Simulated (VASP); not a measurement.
# LaCuSeO (P4/nmm) in VASP: single point with r2SCAN

Aim: the single point of LaCuSeO with r2SCAN.

Program: VASP 6.6.1. These are calculated values, not measurements. Logs are shortened: lines on timing, memory, paths and dates and some standing lists are left out, and cuts for length are marked.

**What was measured.**

“Optimizing accuracy and efficacy in data-driven materials discovery for the solar production of hydrogen”, 2021, arxiv:2102.01154 quotes, for a bulk crystal of LaCuSeO: band gap 2.82 eV.

How close the calculation comes is told below.

**1. The cell of the first run**

It takes space group P4/nmm (No. 129, tetragonal). Conventional cell: a = 4.067 Å, b = 4.067 Å, c = 8.797 Å, α = 90.00°, β = 90.00°, γ = 90.00°. Within 3.1 Å of La (site symmetry 4mm) lie 4 O at 2.38 Å. Within 3.3 Å of Cu (site symmetry -4m2) lie 4 Se at 2.52 Å and 4 Cu at 2.88 Å. Within 3.4 Å of Se (site symmetry 4mm) lie 4 Cu at 2.52 Å and 4 La at 3.33 Å. Within 3.1 Å of O (site symmetry -4m2) lie 4 La at 2.38 Å and 4 O at 2.88 Å.

**2. Single point, r2SCAN**

Contents of POSCAR:

```
LaCuSeO
1.0
    4.0671200000      0.0000000000      0.0000000000
    0.0000000000      4.0671200000      0.0000000000
    0.0000000000      0.0000000000      8.7975000000
La Cu Se O
2 2 2 2
Direct
    0.5000000000      0.0000000000      0.1398000000
    0.0000000000      0.5000000000      0.8602000000
    0.5000000000      0.5000000000      0.5000000000
    0.0000000000      0.0000000000      0.5000000000
    0.5000000000      0.0000000000      0.6698000000
    0.0000000000      0.5000000000      0.3302000000
    0.5000000000      0.5000000000      0.0000000000
    0.0000000000      0.0000000000      0.0000000000
```

Contents of INCAR.step1:

```
PREC = Accurate ; ENCUT = 520
ISMEAR = 0 ; SIGMA = 0.01
LREAL = False ; LASPH = True
NELM = 60 ; NBANDS = 44
GGA = PE ; ALGO = Normal
EDIFF = 1E-4 ; LWAVE = True
LCHARG = False
```

Contents of INCAR.step2:

```
PREC = Accurate ; ENCUT = 520
EDIFF = 1E-7 ; ISMEAR = 0
SIGMA = 0.01 ; LREAL = False
LASPH = True ; NELM = 60
ALGO = Normal ; ISIF = 2
LWAVE = False ; LCHARG = False
METAGGA = R2SCAN ; LMIXTAU = True
NBANDS = 44 ; ISTART = 1
```

Contents of KPOINTS:

```
regular mesh
0
Gamma
  6 6 4
```

Potentials or basis: VASP PAW PBE potentials, release 64 (La, Cu, Se, O).

Launch:

```sh
cat potpaw_PBE.64/La/POTCAR potpaw_PBE.64/Cu/POTCAR potpaw_PBE.64/Se/POTCAR potpaw_PBE.64/O/POTCAR > POTCAR
cp INCAR.step1 INCAR
mpirun -np 1 vasp_std > vasp.out
cp INCAR.step2 INCAR
mpirun -np 1 vasp_std > vasp.out
```

OUTCAR:

```text
PREC = Accurate
   ENCUT = 520
   EDIFF = 1E-7
   ISMEAR = 0
   LREAL = False
   LASPH = True
   NELM = 60
   ISIF = 2
   METAGGA = R2SCAN
   ISTART = 1

 ion  position               nearest neighbor table
   1  0.500  0.000  0.140-   7 2.38   8 2.38   7 2.38   8 2.38
   2  0.000  0.500  0.860-   7 2.38   8 2.38   8 2.38   7 2.38
   3  0.500  0.500  0.500-   5 2.52   6 2.52   5 2.52   6 2.52
   4  0.000  0.000  0.500-   5 2.52   6 2.52   6 2.52   5 2.52
   5  0.500  0.000  0.670-   3 2.52   4 2.52   3 2.52   4 2.52
   6  0.000  0.500  0.330-   3 2.52   4 2.52   4 2.52   3 2.52
   7  0.500  0.500  0.000-   1 2.38   2 2.38   1 2.38   2 2.38
   8  0.000  0.000  0.000-   1 2.38   2 2.38   2 2.38   1 2.38

  LATTYP: Found a simple tetragonal cell.
 ALAT       =     4.0671200000
 C/A-ratio  =     2.1630785421

  Lattice vectors:

 A1 = (   4.0671200000,   0.0000000000,   0.0000000000)
 A2 = (   0.0000000000,   4.0671200000,   0.0000000000)
 A3 = (   0.0000000000,   0.0000000000,   8.7975000000)

Analysis of symmetry for initial positions (statically):
=====================================================================
 Subroutine PRICEL returns:
 Original cell was already a primitive cell.

 Routine SETGRP: Setting up the symmetry group for a
 simple tetragonal supercell.

 Subroutine GETGRP returns: Found 16 space group operations
 (whereof  8 operations were pure point group operations)
 out of a pool of 16 trial point group operations.

The static configuration has the point symmetry D_2d.
 The point group associated with its full space group is D_4h.

Analysis of symmetry for dynamics (positions and initial velocities):
=====================================================================
 Subroutine PRICEL returns:
 Original cell was already a primitive cell.

 Routine SETGRP: Setting up the symmetry group for a
 simple tetragonal supercell.

 Subroutine GETGRP returns: Found 16 space group operations
 (whereof  8 operations were pure point group operations)
 out of a pool of 16 trial point group operations.

The dynamic configuration has the point symmetry D_2d.
 The point group associated with its full space group is D_4h.

 Subroutine INISYM returns: Found 16 space group operations
 (whereof  8 operations are pure point group operations),
 and found     1 'primitive' translations

[... 109 lines left out ...]
   NSW    =      0    number of steps for IOM
   IBRION =     -1    ionic relax: 0-MD 1-quasi-New 2-CG
   NFREE  =      0    steps in history (QN), initial steepest desc. (CG)
   ISIF   =      2    stress and relaxation
   ISYM   =      2    0-nonsym 1-usesym 2-fastsym
   POTIM  = 0.5000    time-step for ionic-motion
   TEBEG  =    0.0;   TEEND  =   0.0 temperature during run
   PSTRESS=    0.0 pullay stress
   NELECT =      68.0000    total number of electrons
   NUPDOWN=      -1.0000    fix difference up-down
   EMIN   =  10.00;   EMAX   =-10.00  energy-range for DOS
   EFERMI =   0.00;   METHOD = LEGACY
   ISMEAR =     0;   SIGMA  =   0.01  broadening in eV -4-tet -1-fermi 0-gaus
   EFERMI_NEDOS =   21; number of points for ismear=-14 and -15
   IALGO  =     38    algorithm
   IMIX   =      4    mixing-type and parameters
     AMIX     =   0.40;   BMIX     =  1.00
     AMIX_MAG =   1.60;   BMIX_MAG =  1.00
  volume/ion in A,a.u.               =      18.19       122.76
  Fermi-wavevector in a.u.,A,eV,Ry     =   1.270379  2.400669 21.957945  1.613863
  Thomas-Fermi vector in A             =   2.403370
   LORBIT       =      0    0 simple, 1 ext, 2 COOP (PROOUT), +10 PAW based schemes
   METAGGA = R2SCAN    functional components
   LHFCALC =     F    Hartree Fock is set to
   AEXX    =    0.0000 exact exchange contribution
   IVDW    =     0    specifies the selected vdW correction
   LEPSILON=     F    determine dielectric tensor
   LRPA    =     F    only Hartree local field effects (RPA)
 non-spin polarized calculation
 Gauss-broadening in eV      SIGMA  =   0.01
  energy-cutoff  :      520.00
  volume of cell :      145.52
 maximum number of plane-waves:      3949
   NGX = 15   NGY = 15   NGZ = 33

 number of electron      67.9999960 magnetization

 Free energy of the ion-electron system (eV)
  ---------------------------------------------------
  ext. energy  EPLUGINS =         0.00000000
  ---------------------------------------------------
  free energy    TOTEN  =      -139.69045623 eV

  energy without entropy =     -139.69045623  energy(sigma->0) =     -139.69045623

 E-fermi :   6.9123     XC(G=0): -11.1361

 val. band max:        6.8461087994   @ k =   0.0000   0.0000   0.0000
 cond. band min:       8.7601828196   @ k =   0.0000   0.0000   0.0000
 fundamental gap:      1.9140740202
 Fermi energy:         6.9122519044

 k-point     1 :       0.0000    0.0000    0.0000
  band No.  band energies     occupation
      1     -26.2420      2.00000
      2     -26.0199      2.00000
      3     -13.2956      2.00000
      4     -12.0737      2.00000
      5      -9.6413      2.00000
      6      -9.6413      2.00000
[... 1117 lines left out ...]
     43      10.4599      0.00000
     44      10.4774      0.00000

 [... further k-points ...]

------------------------ aborting loop because EDIFF is reached ----------------------------------------

  FORCE on cell =-STRESS in cart. coord.  units (eV):
  Direction    XX          YY          ZZ          XY          YZ          ZX
  --------------------------------------------------------------------------------------
  -------------------------------------------------------------------------------------
  Total       -0.6749908     -0.6749908     -0.3174077      0.0000000      0.0000000     -0.0000000
  in kB       -7.4314778     -7.4314778     -3.4945785      0.0000000      0.0000000     -0.0000000
  external PRESSURE =      -6.1191780 kB  Pullay stress =       0.0000000 kB

 VOLUME and BASIS-vectors are now :
 -----------------------------------------------------------------------------
  energy-cutoff  :      520.00
  volume of cell :      145.52
      direct lattice vectors                 reciprocal lattice vectors
     4.067120000  0.000000000  0.000000000     0.245874230  0.000000000  0.000000000
     0.000000000  4.067120000  0.000000000     0.000000000  0.245874230  0.000000000
     0.000000000  0.000000000  8.797500000     0.000000000  0.000000000  0.113668656

 POSITION                                       TOTAL-FORCE (eV/Angst)
 -----------------------------------------------------------------------------------
      2.03356      0.00000      1.22989         0.000000     -0.000000     -0.029779
      0.00000      2.03356      7.56761         0.000000      0.000000      0.029779
      2.03356      2.03356      4.39875        -0.000000     -0.000000     -0.000000
      0.00000      0.00000      4.39875         0.000000      0.000000     -0.000000
      2.03356      0.00000      5.89257         0.000000     -0.000000     -0.200604
      0.00000      2.03356      2.90493        -0.000000     -0.000000      0.200604
      2.03356      2.03356      0.00000         0.000000     -0.000000     -0.000000
      0.00000      0.00000      0.00000         0.000000      0.000000     -0.000000
 -----------------------------------------------------------------------------------
    total drift:                                0.000000      0.000000      0.000000

  FREE ENERGIE OF THE ION-ELECTRON SYSTEM (eV)
  ---------------------------------------------------
  free  energy   TOTEN  =      -139.6904562306 eV

  energy  without entropy=     -139.6904562306  energy(sigma->0) =     -139.69045623
```

OUTCAR.step1:

```text
PREC = Accurate
   ENCUT = 520
   ISMEAR = 0
   LREAL = False
   LASPH = True
[... 1374 lines left out ...]
      2.03356      0.00000      5.89257         0.000000     -0.000000     -0.017069
      0.00000      2.03356      2.90493        -0.000000      0.000000      0.017069
      2.03356      2.03356      0.00000         0.000000      0.000000     -0.000000
      0.00000      0.00000      0.00000         0.000000     -0.000000     -0.000000
 -----------------------------------------------------------------------------------
    total drift:                                0.000000      0.000000      0.000000

  FREE ENERGIE OF THE ION-ELECTRON SYSTEM (eV)
  ---------------------------------------------------
  free  energy   TOTEN  =       -50.3655135578 eV

  energy  without entropy=      -50.3655135578  energy(sigma->0) =      -50.36551356
```

OSZICAR.step1:

```text
N       E                     dE             d eps       ncg     rms          rms(c)
DAV:   1     0.735364839946E+03    0.73536E+03   -0.26053E+04  2640   0.229E+03
DAV:   2     0.149153380392E+03   -0.58621E+03   -0.55152E+03  3080   0.422E+02
DAV:   3    -0.272915972998E+02   -0.17644E+03   -0.16879E+03  4104   0.232E+02
[... 12 lines left out ...]
DAV:  16    -0.503650257700E+02    0.56645E-02   -0.79562E-02  4568   0.173E+00    0.161E-01
DAV:  17    -0.503664337820E+02   -0.14080E-02   -0.17727E-02  4880   0.117E+00    0.212E-01
DAV:  18    -0.503654289569E+02    0.10048E-02   -0.76001E-03  4504   0.684E-01    0.289E-02
DAV:  19    -0.503655258286E+02   -0.96872E-04   -0.11583E-03  4248   0.242E-01    0.256E-02
DAV:  20    -0.503655135578E+02    0.12271E-04   -0.52707E-05  2392   0.112E-01
   1 F= -.50365514E+02 E0= -.50365514E+02  d E =-.112031-100
```

Run time: 14 min. Hardware: 1 thread of Intel Xeon Platinum 8488C (Sapphire Rapids), shared host; peak memory 0.4 GiB.

What came out:

| Quantity | Value |
| --- | --- |
| Free energy | -139.6905 eV |
| Pressure | -0.6 GPa |
| Largest force | 0.201 eV/Å |
| Band gap on the k mesh | 1.91 eV |

Forces on the atoms (eV/Å):
```
La   0.000  0.000 -0.030
La   0.000  0.000  0.030
Cu   0.000  0.000  0.000
Cu   0.000  0.000  0.000
Se   0.000  0.000 -0.201
Se   0.000  0.000  0.201
O    0.000  0.000  0.000
O    0.000  0.000  0.000
```

Stress tensor (GPa, compression positive):
```
-0.74  0.00  0.00
 0.00 -0.74  0.00
 0.00  0.00 -0.35
```

Levels at points of the mesh, in eV from the valence-band top:
```
           k point  band 31  band 32  band 33  band 34  band 35  band 36  band 37  band 38
(0.00, 0.00, 0.00)    -1.31    -0.52     0.00     0.00     1.91     2.05     2.44     2.60
(0.50, 0.00, 0.00)    -0.84    -0.84    -0.69    -0.69     2.45     2.45     2.82     2.82
(0.50, 0.50, 0.00)    -1.84    -1.84    -1.17    -1.17     2.70     2.70     3.15     3.15
(0.00, 0.00, 0.50)    -1.31    -0.96    -0.10    -0.10     2.01     2.39     2.53     2.57
(0.50, 0.00, 0.50)    -0.76    -0.76    -0.65    -0.65     2.48     2.48     2.88     2.88
(0.50, 0.50, 0.50)    -1.84    -1.84    -1.17    -1.17     2.93     2.93     3.32     3.32
```

Caveat: the PAW data sets were made with another functional, which shifts forces and pressure a little; spin-orbit coupling is left out, which moves the levels of the heavy elements.

**3. Against experiment**

Step 2. Against the measured gap of LaCuSeO, 2.82 eV (quoted in “Optimizing accuracy and efficacy in data-driven materials discovery for the solar production of hydrogen”, 2021, arxiv:2102.01154), the calculated 1.91 eV is off by -0.91 eV. Spin-orbit coupling on La, Se is left out. The value is that of r2SCAN on a finite k mesh, which can miss the band edges, without temperature or zero-point motion.
